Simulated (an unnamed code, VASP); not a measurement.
# GeSe: VASP beside the unnamed code, part 2 of 2

One calculation is typed for both programs; each brings its own data sets. How far apart do they land? The structure shown is the end of the unnamed-code relaxation below.

VASP 6.6.1 and the unnamed code.

So far. Step 3 (VASP: single point, PBE with D3(BJ), pair 1): The run ends at a pressure of -0.65 GPa, with forces up to 0.017 eV/Å.

## (5) the unnamed code: relaxation, PBE with D3(BJ)

Level of this step: the unnamed code beside VASP: Kohn-Sham DFT, plane waves, PBE with D3(BJ) (unnamed code).

This run makes the geometry at which the two programs are then compared. The cell compared in this pair holds 186.74 Å³, against 190.59 Å³ for the pair before.

The structure compared here is the end of the unnamed-code relaxation.

input.yaml

```yaml
crystal:
  lattice:
    - [10.75292554, 0.0, 0.0]
    - [0.0, 3.80213736, 0.0]
    - [0.0, 0.0, 4.473932584]
  atoms:
    - { symbol: Se, position: [0.8547563, 0.25, 0.4979752] }
    - { symbol: Se, position: [0.1452437, 0.75, 0.5020248] }
    - { symbol: Se, position: [0.6452437, 0.75, 0.9979752] }
    - { symbol: Se, position: [0.3547563, 0.25, 0.0020248] }
    - { symbol: Ge, position: [0.1236143, 0.25, 0.1132236] }
    - { symbol: Ge, position: [0.8763857, 0.75, 0.8867764] }
    - { symbol: Ge, position: [0.3763857, 0.75, 0.6132236] }
    - { symbol: Ge, position: [0.6236143, 0.25, 0.3867764] }
kpoints:
  mp_grid: { grid: [3, 7, 6] }
scf:
  occupations: { method: fermi_dirac, width: 0.02 }
hamiltonian:
  xc: pbe
  pseudopotentials: { kind: paw, paw: { folder: soft_1 } }
  dispersion: d3bj
basis:
  ecutwfc: 600
output:
  forces: true
  stress: true
relax:
  f_tol: 0.005
  max_steps: 70
  cell: { stress_tol: 0.02, p_target: 0, fix: [a, b, alpha, beta, gamma] }
```

Command:

```
$ dft run input.yaml --threads 4 --pin off --max-ram 10240MiB --backend cpu --events-out ev --progress --plain --runs-dir out
```

Numbers of over 12 decimals in the logs are rounded to 6 here.

What it wrote:

```text
[...]
Crystal: 8 atoms, lattice volume = 182.913 Å³
Basis set: ecut = 600 eV, 6121 PW (Γ), exchange–correlation on 180×64×72 points (8 copies of the dense FFT grid, shifted against one another)
Bands: 72, of which v1, the nominal top of the filled ones, is band 60 counted from 1 (59 counted from 0)
Symmetry: 8 space group operations
[...]
k-points: 32 of 126
[...]
- [0.0, 0.0, 4.567650]
  atoms:
    - { symbol: Se, position: [0.854560, 0.25, 0.501083] }
    - { symbol: Se, position: [0.145440, 0.75, 0.498917] }
    - { symbol: Se, position: [0.645440, 0.75, 1.001083] }
    - { symbol: Se, position: [0.354560, 0.25, -0.00108326] }
    - { symbol: Ge, position: [0.120089, 0.25, 0.120821] }
    - { symbol: Ge, position: [0.879911, 0.75, 0.879179] }
    - { symbol: Ge, position: [0.379911, 0.75, 0.620821] }
    - { symbol: Ge, position: [0.620089, 0.25, 0.379179] }
[key lines of the parts left out:]
SCF converged after 4 iterations
Free energy (F): -39060.950081 eV
Fermi energy:    8.549911 eV
P = ⅓ Tr σ = 0.8929 GPa (8.929 kbar)
```

Together with a second run for the bands (not shown), it took 1.8 min on 4 threads of Arm Neoverse V1, shared host.

## (6) VASP: single point, PBE with D3(BJ), pair 2

The same cell, functional, mesh and smearing now go to VASP, with its own data sets.

INCAR

```
SYSTEM = GeSe
PREC = Accurate
ENCUT = 500
EDIFF = 1E-06
NELM = 120
ISMEAR = -1
SIGMA = 0.02
LREAL = .FALSE.
ALGO = Normal
GGA = PE
IVDW = 12
NBANDS = 49
LORBIT = 11
LWAVE = .FALSE.
LCHARG = .FALSE.
ISIF = 2
LASPH = .TRUE.
GGA_COMPAT = .FALSE.
EFERMI = MIDGAP
KPAR = 2
```

POSCAR

```
GeSe
1.0
   10.7529255400      0.0000000000      0.0000000000
    0.0000000000      3.8021373600      0.0000000000
    0.0000000000      0.0000000000      4.5676498146
Se Ge
4 4
Direct
    0.8545599909      0.2500000000      0.5010832637
    0.1454400091      0.7500000000      0.4989167363
    0.6454400091      0.7500000000      0.0010832637
    0.3545599909      0.2500000000      0.9989167363
    0.1200890504      0.2500000000      0.1208214244
    0.8799109496      0.7500000000      0.8791785756
    0.3799109496      0.7500000000      0.6208214244
    0.6200890504      0.2500000000      0.3791785756
```

KPOINTS

```
Automatic mesh
0
Gamma
3 7 6
0 0 0
```

Potentials, in the order of the species: Se and Ge_d (PBE family, release 64).

Command:

```
$ mpirun -np 2 vasp_std
```

What it wrote:

```text
[... set-up lines as in an earlier step ...]
 entering main loop
       N       E                     dE             d eps       ncg     rms          rms(c)
DAV:   1     0.896091989312E+03    0.89609E+03   -0.35561E+04  3944   0.338E+03
DAV:   2     0.142202528956E+03   -0.75389E+03   -0.72403E+03  3144   0.931E+02
DAV:   3    -0.207513831428E+02   -0.16295E+03   -0.15577E+03  3682   0.222E+02
DAV:   4    -0.337741360357E+02   -0.13023E+02   -0.12811E+02  3749   0.694E+01
[...]
DAV:  11    -0.338185694486E+02   -0.32189E-04   -0.55910E-05  4116   0.551E-02    0.116E-02
DAV:  12    -0.338185661152E+02    0.33334E-05   -0.11481E-05  3318   0.191E-02    0.352E-03
DAV:  13    -0.338185665821E+02   -0.46690E-06   -0.23562E-06  2635   0.881E-03
   1 F= -.36684729E+02 E0= -.36684729E+02  d E =-.563647E-10
```

OUTCAR, selected parts (step 6):

```text
 Edisp (eV)   -2.86616

  Total       1.87029     1.31443     0.02976     0.00000     0.00000     0.00000
  in kB      16.04622    11.27720     0.25529     0.00000     0.00000     0.00000
  external pressure =        9.19 kB  Pullay stress =        0.00 kB

 POSITION                                       TOTAL-FORCE (eV/Angst)
 -----------------------------------------------------------------------------------
      9.18902      0.95053      2.28877         0.006890     -0.000000     -0.011770
      1.56391      2.85160      2.27888        -0.006890     -0.000000      0.011770
      6.94037      2.85160      0.00495        -0.006890     -0.000000     -0.011770
      3.81256      0.95053      4.56270         0.006890     -0.000000      0.011770
      1.29131      0.95053      0.55187        -0.013016     -0.000000     -0.013365
      9.46162      2.85160      4.01578         0.013016      0.000000      0.013365
      4.08515      2.85160      2.83569         0.013016      0.000000     -0.013365
      6.66777      0.95053      1.73195        -0.013016      0.000000      0.013365
 -----------------------------------------------------------------------------------
    total drift:                                0.000000      0.000000     -0.000000

  FREE ENERGIE OF THE ION-ELECTRON SYSTEM (eV)
  ---------------------------------------------------
  free  energy   TOTEN  =       -36.6847285172 eV

  energy  without entropy=      -36.6847285171  energy(sigma->0) =      -36.68472852

[... 1 part as in an earlier step ...]

[... 2 further parts left out ...]
[key lines of the parts left out:]
E-fermi :   4.5836
```

The run ends at a pressure of 0.92 GPa, with forces up to 0.019 eV/Å.

## (7) Differences

What differs besides the data sets and the points named for the pairs above, as far as they apply: the data sets hold 120 valence electrons in the unnamed code (on its PAW soft_1 files) and 80 in VASP. Total energies have different zeros and are not compared.

Compared:

```
              quantity  unnamed  VASP  difference
        pressure (GPa)    0.89   0.92       -0.03
gap on the k mesh (eV)   0.826  0.818      +0.009
```

The largest component of a force difference here is 13 meV/Å. A gap on the mesh is an upper bound, since the band edges may lie between its points.

## (8) Summary of results

```yaml
difference_in_gap_on_the_k_mesh_single_point_pbe_with_d3_bj_pair_1: 0.0053 eV
r_m_s_force_difference_single_point_pbe_with_d3_bj_pair_1: 9.3 meV/Å
difference_in_gap_on_the_k_mesh_single_point_pbe_with_d3_bj_pair_2: 0.0085 eV
r_m_s_force_difference_single_point_pbe_with_d3_bj_pair_2: 9.6 meV/Å
```

In words: The r.m.s. force difference is 9.6 meV/Å (single point, PBE with D3(BJ), pair 2), within the 12 meV/Å picked in this series as the mark of a large difference. The data sets hold unlike numbers of valence electrons (120 in the unnamed code and 80 in VASP), so part of the differences may come from the potentials. Such differences can come from data sets, numerical settings and the points named under the comparisons, not from the functional's error against experiment.

[Lines on the potential files, build, host, timing and source positions are cut from VASP's logs without a mark.]

[Logs are printed without paths, hosts, clocks, repeated set-up lines and the standing remarks that a program may print on its own settings, such as how far it seeks lower states.]

[Hosts, paths, dates, database ids (printed as entryN), source tags and the programs' standing remarks are cut or masked in the printed files.]

[VASP runs that did not converge can be left out without a line of their own.]
